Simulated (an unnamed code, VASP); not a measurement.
# SbP47 (Sb_P): VASP beside the unnamed code

Wanted: the spread between two codes on one cell, functional and k mesh. The structure shown is the end of the unnamed-code relaxation below.

Calculated with the unnamed code; plane waves, with VASP 6.6.1 beside it; PBEsol.

## (1) The structure

The cell holds 48 atoms: 47 P and 1 Sb. Cell: a = 13.140 Å, b = 13.280 Å, c = 16.000 Å, α = 90.0°, β = 90.0°, γ = 90.0°. It derives from P (P monolayer (from Cmce)), repeated 4×3×1. Vacuum lies along c. Nearest the centre at fractional (0.500, 0.387, 0.433): Sb48 at 0.49 Å, P29 at 2.16 Å, P20 at 2.42 Å, P31 at 2.42 Å, P41 at 3.34 Å, P18 at 3.34 Å, P28 at 3.40 Å, P30 at 3.40 Å.

## (2) the unnamed code: relaxation, PBEsol

The unnamed code runs on its default PAW (the set named soft_2) files.

This run makes the geometry at which the two programs are then compared.

File input.yaml:

```yaml
crystal:
  lattice:
    - [13.1404119, 0.0, 0.0]
    - [0.0, 13.27968716, 0.0]
    - [0.0, 0.0, 16.0]
  atoms:
    - { symbol: P, position: [0.0, -0.00053053, 0.56614179] }
    - { symbol: P, position: [0.0, 0.0543172, 0.43385821] }
    - { symbol: P, position: [0.125, 0.22098386, 0.56614179] }
    - { symbol: P, position: [0.125, 0.16613614, 0.43385821] }
    - { symbol: P, position: [0.0, 0.3328028, 0.56614179] }
    - { symbol: P, position: [0.0, 0.38765053, 0.43385821] }
    - { symbol: P, position: [0.125, 0.5543172, 0.56614179] }
    - { symbol: P, position: [0.125, 0.49946947, 0.43385821] }
    - { symbol: P, position: [0.0, 0.66613614, 0.56614179] }
    - { symbol: P, position: [0.0, 0.72098386, 0.43385821] }
    - { symbol: P, position: [0.125, 0.88765053, 0.56614179] }
    - { symbol: P, position: [0.125, 0.8328028, 0.43385821] }
    - { symbol: P, position: [0.25, -0.00053053, 0.56614179] }
    - { symbol: P, position: [0.25, 0.0543172, 0.43385821] }
    - { symbol: P, position: [0.375, 0.22098386, 0.56614179] }
    - { symbol: P, position: [0.375, 0.16613614, 0.43385821] }
    - { symbol: P, position: [0.25, 0.3328028, 0.56614179] }
    - { symbol: P, position: [0.25, 0.38765053, 0.43385821] }
    - { symbol: P, position: [0.375, 0.5543172, 0.56614179] }
    - { symbol: P, position: [0.375, 0.49946947, 0.43385821] }
    - { symbol: P, position: [0.25, 0.66613614, 0.56614179] }
    - { symbol: P, position: [0.25, 0.72098386, 0.43385821] }
    - { symbol: P, position: [0.375, 0.88765053, 0.56614179] }
    - { symbol: P, position: [0.375, 0.8328028, 0.43385821] }
    - { symbol: P, position: [0.5, -0.00053053, 0.56614179] }
    - { symbol: P, position: [0.5, 0.0543172, 0.43385821] }
    - { symbol: P, position: [0.625, 0.22098386, 0.56614179] }
    - { symbol: P, position: [0.625, 0.16613614, 0.43385821] }
    - { symbol: P, position: [0.5, 0.3328028, 0.56614179] }
    - { symbol: Sb, position: [0.5, 0.38765053, 0.43385821] }
    - { symbol: P, position: [0.625, 0.5543172, 0.56614179] }
    - { symbol: P, position: [0.625, 0.49946947, 0.43385821] }
    - { symbol: P, position: [0.5, 0.66613614, 0.56614179] }
    - { symbol: P, position: [0.5, 0.72098386, 0.43385821] }
    - { symbol: P, position: [0.625, 0.88765053, 0.56614179] }
    - { symbol: P, position: [0.625, 0.8328028, 0.43385821] }
    - { symbol: P, position: [0.75, -0.00053053, 0.56614179] }
    - { symbol: P, position: [0.75, 0.0543172, 0.43385821] }
    - { symbol: P, position: [0.875, 0.22098386, 0.56614179] }
    - { symbol: P, position: [0.875, 0.16613614, 0.43385821] }
    - { symbol: P, position: [0.75, 0.3328028, 0.56614179] }
    - { symbol: P, position: [0.75, 0.38765053, 0.43385821] }
    - { symbol: P, position: [0.875, 0.5543172, 0.56614179] }
    - { symbol: P, position: [0.875, 0.49946947, 0.43385821] }
    - { symbol: P, position: [0.75, 0.66613614, 0.56614179] }
    - { symbol: P, position: [0.75, 0.72098386, 0.43385821] }
    - { symbol: P, position: [0.875, 0.88765053, 0.56614179] }
    - { symbol: P, position: [0.875, 0.8328028, 0.43385821] }
basis:
  ecutwfc: 420
  xc_grid: 2
hamiltonian:
  xc: pbesol
kpoints:
  mp_grid: { grid: [2, 2, 1] }
scf:
  occupations: { method: fixed }
  max_iter: 100
output:
  forces: true
relax:
  f_tol: 0.02
  max_steps: 80
  random_displacement: { amplitude: 0.03, seed: 6405 }
```

The run is started by

```
> dft run input.yaml --threads 4 --pin off --max-ram 9420MiB --backend cpu --events-out ev --progress --plain --runs-dir out
```

Numbers of over 12 decimals in the logs are rounded to 6 here.

What it wrote:

```text
The last accepted step is kept in <dir> (removed where the run ends without a failure and the disk answers)
Engine: dft, aarch64-unknown-linux-gnu
Pseudopotentials: kind: paw
Pseudopotential: P, paw, valence charge 5, recommended cutoff 420 eV (normal), P.paw
Pseudopotential: Sb, paw, valence charge 15, recommended cutoff 420 eV (normal), Sb.paw
Functional definition: PBEsol
  exchange = pbesol_x
  correlation = pbesol_c
Crystal: 48 atoms, lattice volume = 2792.009 Å³
Basis set: ecut = 420 eV, 54527 PW (Γ), exchange–correlation on 180×180×216 points (8 copies of the dense FFT grid, shifted against one another)
Bands: 173, of which v1, the nominal top of the filled ones, is band 125 counted from 1 (124 counted from 0)
Symmetry: 1 space group operations
k-points: 4
Non-local potential: P, projectors of the file, l = 0: 2, l = 1: 2, l = 2: 2
Non-local potential: Sb, projectors of the file, l = 0: 2, l = 1: 2, l = 2: 2, l = 3: 2
PAW form: soft (Blöchl's): semilocal exchange-correlation on the pseudo side does not see the compensation charge
PAW frozen core: P, regenerated for the run's functional, and the local potential with it (the file was generated under x = pbe(κ = 0.804, μ = 0.219515), c = pbe(β = 0.066725))
PAW frozen core: Sb, regenerated for the run's functional, and the local potential with it (the file was generated under x = pbe(κ = 0.804, μ = 0.219515), c = pbe(β = 0.066725))
PAW one-centre angular grid: P, 110 points (default); XC on 64 Gauss nodes
PAW one-centre angular grid: Sb, 590 points (default); XC on 64 Gauss nodes
Initial density: superposition of atomic densities (neutral atoms: chi_scale 0, normalization atom), corrected by the library's trained network
Initial wavefunctions: pseudopotential atomic-orbital guess
Functional: x = pbesol(κ = 0.804, μ = 0.123457), c = pbesol(β = 0.046)
SCF iter   1: F=—  HF=-41184.476526 eV  |F-HF|=—  |Δ(HF+E_count)|=         —  Δρ=2.08e-3  dr2=1.47e-1  ethr=1.77e-3  ⟨swp⟩=6.0  Hψ=2870  notcnv=0  defer=173
preconditioner: auto → Resta (q_TF=auto, 1.825 Å⁻¹)  ε∞=2.5  [insulator: Δε(μ)=0.635 eV  Ē_g=8.915 eV  n_scr=276 (ndim 8)  ℏωp=10.9 eV  f_vac=0.605  ε∞_Penn≈2.5  vacuum switching on, ρ_ref=5.8e-3 e/Å³]
SCF iter   2: F=—  HF=-41184.459194 eV  |F-HF|=—  |Δ(HF+E_count)|=   1.73e-2  Δρ=9.50e-4  dr2=2.59e-2  ethr=5.89e-5  ⟨swp⟩=3.0  Hψ=1219  notcnv=0  defer=184
SCF iter   3: F=—  HF=-41184.460775 eV  |F-HF|=—  |Δ(HF+E_count)|=   1.58e-3  Δρ=3.32e-4  dr2=1.70e-2  ethr=1.04e-5  ⟨swp⟩=4.0  Hψ=1050  notcnv=0  defer=128
automatic band count: iteration 3 solves 159 bands in place of 173: the levels show a gap, and the empty bands left out lie too high to hold charge; the band table lists the bands solved (type scf.n_extra_bands for more)
SCF iter   4: F=—  HF=-41184.458988 eV  |F-HF|=—  |Δ(HF+E_count)|=   1.79e-3  Δρ=1.34e-4  dr2=1.74e-3  ethr=6.80e-6  ⟨swp⟩=3.8  Hψ=840  notcnv=0  defer=128
SCF iter   5: F=—  HF=-41184.459308 eV  |F-HF|=—  |Δ(HF+E_count)|=   3.20e-4  Δρ=5.22e-5  dr2=1.31e-4  ethr=6.96e-7  ⟨swp⟩=2.8  Hψ=986  notcnv=0  defer=128
SCF iter   6: F=—  HF=-41184.459363 eV  |F-HF|=—  |Δ(HF+E_count)|=   5.41e-5  Δρ=2.15e-5  dr2=1.58e-5  ethr=5.23e-8  ⟨swp⟩=2.0  Hψ=898  notcnv=0  defer=128
SCF iter   7: F=-41184.459377 eV  HF=-41184.459378 eV  |F-HF|=1.49e-6  |Δ(HF+E_count)|=   1.56e-5  Δρ=6.86e-6  dr2=4.47e-6  ethr=4.00e-9  ⟨swp⟩=5.2  Hψ=2380  notcnv=0
SCF 1 converged in 7 iterations: F = -41184.459377 eV  dr2 = 4.47e-6
  greatest PAW one-centre occupation: 0.997 electrons in one spin orbital (limit 2), on the Sb atom at site 29 (counted from 0), in its partial waves of l = 2
relax step   1: F+E_penalty+E_count = -41184.45937667 eV  Δ(F+E_penalty+E_count) = +0.000e0 eV  max|allowed force component| = 4.937e0 eV/Å  Δτ_max = 0.0000 Å  (7 SCF iters, dr2 threshold 1.00e-5 eV, accepted)
Initial density: handed on by an earlier stage of this run
Initial wavefunctions: those handed on with the density
iter 1 solved again at ethr=9.27e-5 eV; its pass at ethr=3.10e-3 eV (dr2=2.32e-1 eV) is discarded
SCF iter   1: F=—  HF=-41186.448483 eV  |F-HF|=—  |Δ(HF+E_count)|=         —  Δρ=2.51e-3  dr2=2.38e-1  ethr=9.27e-5  ⟨swp⟩=2.5  Hψ=2495  notcnv=0  defer=125
automatic band count: iteration 1 solves 159 bands in place of 173: the levels show a gap, and the empty bands left out lie too high to hold charge; the band table lists the bands solved (type scf.n_extra_bands for more)
preconditioner: auto → Resta (q_TF=auto, 1.825 Å⁻¹)  ε∞=2.7  [insulator: Δε(μ)=0.632 eV  Ē_g=8.441 eV  n_scr=276 (ndim 8)  ℏωp=10.9 eV  f_vac=0.600  ε∞_Penn≈2.7  vacuum switching on, ρ_ref=5.2e-3 e/Å³]
SCF iter   2: F=—  HF=-41186.411492 eV  |F-HF|=—  |Δ(HF+E_count)|=   3.70e-2  Δρ=1.11e-3  dr2=4.34e-2  ethr=9.27e-5  ⟨swp⟩=4.0  Hψ=914  notcnv=0  defer=128
[...]
preconditioner: auto → Resta (q_TF=auto, 1.825 Å⁻¹)  ε∞=2.7  [insulator: Δε(μ)=0.653 eV  Ē_g=8.414 eV  n_scr=276 (ndim 8)  ℏωp=10.9 eV  f_vac=0.599  ε∞_Penn≈2.7  vacuum switching on, ρ_ref=5.1e-3 e/Å³]
SCF iter   2: F=—  HF=-41186.695924 eV  |F-HF|=—  |Δ(HF+E_count)|=   2.00e-4  Δρ=1.26e-4  dr2=2.62e-4  ethr=4.50e-7  ⟨swp⟩=2.5  Hψ=1121  notcnv=0  defer=127
SCF iter   3: F=—  HF=-41186.695909 eV  |F-HF|=—  |Δ(HF+E_count)|=   1.45e-5  Δρ=4.12e-5  dr2=2.63e-4  ethr=1.05e-7  ⟨swp⟩=2.0  Hψ=859  notcnv=0  defer=127
SCF iter   4: F=—  HF=-41186.695861 eV  |F-HF|=—  |Δ(HF+E_count)|=   4.83e-5  Δρ=9.56e-6  dr2=9.75e-6  ethr=1.05e-7  ⟨swp⟩=2.0  Hψ=802  notcnv=0  defer=127
SCF iter   5: F=—  HF=-41186.696084 eV  |F-HF|=—  |Δ(HF+E_count)|=   2.23e-4  Δρ=4.32e-6  dr2=6.29e-7  ethr=3.90e-9  ⟨swp⟩=3.0  Hψ=983  notcnv=0  defer=127
SCF iter   6: F=-41186.696084 eV  HF=-41186.696084 eV  |F-HF|=8.21e-9  |Δ(HF+E_count)|=   1.07e-7  Δρ=1.35e-6  dr2=8.11e-8  ethr=4.00e-11  ⟨swp⟩=5.2  Hψ=2587  notcnv=0
SCF 8 converged in 6 iterations: F = -41186.696084 eV  dr2 = 8.11e-8
relax step   8: F+E_penalty+E_count = -41186.69608392 eV  Δ(F+E_penalty+E_count) = -5.555e-4 eV  max|allowed force component| = 1.028e-2 eV/Å  Δτ_max = 0.0082 Å  (6 SCF iters, accepted)
SCF converged after 6 iterations
Free energy (F): -41186.696084 eV
Harris-Foulkes:  -41186.696084 eV  (|F-HF|=8.21e-9)
Internal energy: -41186.696084 eV  (E = F + TS)
E sigma→0 (E₀):  -41186.696084 eV
Fermi energy:    -0.909532 eV
--- Per-component energies (eV) ---
  E_band       = -2008.123130
  E_kinetic    = 3504.519778
  E_local      = -51758.967392  (includes V_loc(G=0)·N_el)
  E_nonlocal   = 1969.415538
  E_hartree    = 24032.536265
  E_xc         = -2993.770918
  E_vxc        = -2933.905352  (∫ρ·V_xc dr)
  E_paw        = -30544.052777  (= ΣΔE_a)
  E_vpaw       = -854.260282  (= ΣTr[D̂ρ^β])
  E_aug_tail   = 0.000143  (compensation charges beyond the density's cutoff)
  E_ewald      = 14601.124907
  E_core_change = 2.498372  (= ΣΔE_core)
  E_smearing   = -0.000000  (= −TS)
  E_closure    = 0.000000  (closes the sum)
  Σ components = -41186.696084   (vs F -41186.696084, Δ=0.00e0)
--- Forces (eV/Å), atoms counted from 1 ---
  atom   1  P     -0.00097702     0.00014689    -0.00247793
  atom   2  P      0.00075934    -0.00313147    -0.00064554
  atom   3  P     -0.00085883     0.00057197     0.00115991
  atom   4  P     -0.00233214     0.00095565    -0.00121017
  atom   5  P      0.00062551     0.00414478     0.00024982
  atom   6  P      0.00418526     0.00044831    -0.00255533
  atom   7  P     -0.00078661    -0.00305402     0.00003121
  atom   8  P      0.00263211    -0.00527239     0.00323512
  atom   9  P      0.00111245    -0.00023516     0.00016641
  atom  10  P     -0.00193617     0.00037113    -0.00088096
  atom  11  P     -0.00016113    -0.00178743     0.00494707
  atom  12  P      0.00134298     0.00424163    -0.00094995
  atom  13  P     -0.00094724     0.00068737    -0.00247139
  atom  14  P      0.00310230    -0.00277032     0.00063906
  atom  15  P     -0.00336158    -0.00160945    -0.00372771
  atom  16  P      0.00217254     0.00711260     0.00040410
  atom  17  P      0.00472353     0.00121176    -0.00252623
  atom  18  P     -0.00160458     0.01027926    -0.00054712
  atom  19  P      0.00451174    -0.00324165    -0.00078168
  atom  20  P     -0.00916837    -0.00475725     0.00518604
  atom  21  P     -0.00042492    -0.00030238    -0.00093585
  atom  22  P     -0.00088951    -0.00377375    -0.00317816
  atom  23  P     -0.00127063     0.00017962     0.00530901
  atom  24  P      0.00127250     0.00189134    -0.00107686
[...]
atom  41  P     -0.00539898     0.00200943     0.00110731
  atom  42  P      0.00146443    -0.00364758    -0.00478678
  atom  43  P      0.00054769    -0.00199270    -0.00102942
  atom  44  P      0.00471223     0.00213008     0.00333026
  atom  45  P      0.00077276     0.00115278    -0.00137226
  atom  46  P      0.00260902    -0.00047740    -0.00195308
  atom  47  P      0.00126126    -0.00244575     0.00437617
  atom  48  P     -0.00206868     0.00371984    -0.00151018
  max |Σ_I F_I| component: 7.41e-5 eV/Å
--- Relaxed structure (8 steps of the walk, 7 accepted, 0 SCFs on fresh bases) ---
  F+E_penalty+E_count = -41186.69608392 eV   max|allowed force component| = 1.028e-2 eV/Å
  atoms:
    - { symbol: P, position: [-2.0413713365578976e-5, 0.00048802, 0.569961] }
    - { symbol: P, position: [-2.6670525425521553e-5, 0.053302, 0.437143] }
    - { symbol: P, position: [0.126533, 0.221630, 0.567216] }
    - { symbol: P, position: [0.124987, 0.164770, 0.435610] }
    - { symbol: P, position: [-1.9529462101076695e-5, 0.331729, 0.567823] }
    - { symbol: P, position: [-5.632566657287567e-5, 0.386564, 0.436058] }
    - { symbol: P, position: [0.124323, 0.555443, 0.567497] }
    - { symbol: P, position: [0.121461, 0.499510, 0.435534] }
    - { symbol: P, position: [-1.7624377434248988e-5, 0.667812, 0.567775] }
    - { symbol: P, position: [-9.439610178392632e-6, 0.722880, 0.435633] }
    - { symbol: P, position: [0.124381, 0.887586, 0.569682] }
    - { symbol: P, position: [0.124127, 0.835368, 0.436972] }
    - { symbol: P, position: [0.250199, -0.00156729, 0.568140] }
    - { symbol: P, position: [0.248765, 0.051536, 0.435477] }
    - { symbol: P, position: [0.373692, 0.221143, 0.569798] }
    - { symbol: P, position: [0.373450, 0.163469, 0.439157] }
    - { symbol: P, position: [0.250306, 0.334826, 0.564816] }
    - { symbol: P, position: [0.246189, 0.390172, 0.431716] }
    - { symbol: P, position: [0.374540, 0.552531, 0.559165] }
    - { symbol: P, position: [0.363136, 0.508628, 0.425087] }
    - { symbol: P, position: [0.250602, 0.666057, 0.566055] }
    - { symbol: P, position: [0.248458, 0.723345, 0.434567] }
    - { symbol: P, position: [0.375050, 0.886259, 0.567926] }
    - { symbol: P, position: [0.374488, 0.833995, 0.435095] }
[...]
- { symbol: Sb, position: [0.500063, 0.377096, 0.403711] }
[...]
- { symbol: P, position: [0.749660, 0.334795, 0.564826] }
    - { symbol: P, position: [0.753793, 0.390253, 0.431779] }
    - { symbol: P, position: [0.875663, 0.555422, 0.567569] }
    - { symbol: P, position: [0.878469, 0.499518, 0.435603] }
    - { symbol: P, position: [0.749359, 0.666017, 0.566121] }
    - { symbol: P, position: [0.751501, 0.723262, 0.434614] }
    - { symbol: P, position: [0.875537, 0.887626, 0.569673] }
    - { symbol: P, position: [0.875812, 0.835329, 0.436977] }
```

Wall time 3.1 min (4 threads of Arm Neoverse V2, shared host); peak memory 5.4 GiB.

In the SCF lines HF is the Harris–Foulkes energy and dr2 the Hartree energy of the density residual, in eV; the loop may stop once dr2 is under the threshold and the program's other checks hold. Hψ counts applications of the Hamiltonian.

(Continued in part 2 of 2.)

[Lines on the potential files, build, host, timing and source positions are cut from VASP's logs without a mark.]

[Logs are printed without paths, hosts, clocks, repeated set-up lines and the standing remarks that a program may print on its own settings, such as how far it seeks lower states.]

[Hosts, paths, dates, database ids (printed as entryN), source tags and the programs' standing remarks are cut or masked in the printed files.]

[VASP runs that did not converge can be left out without a line of their own.]
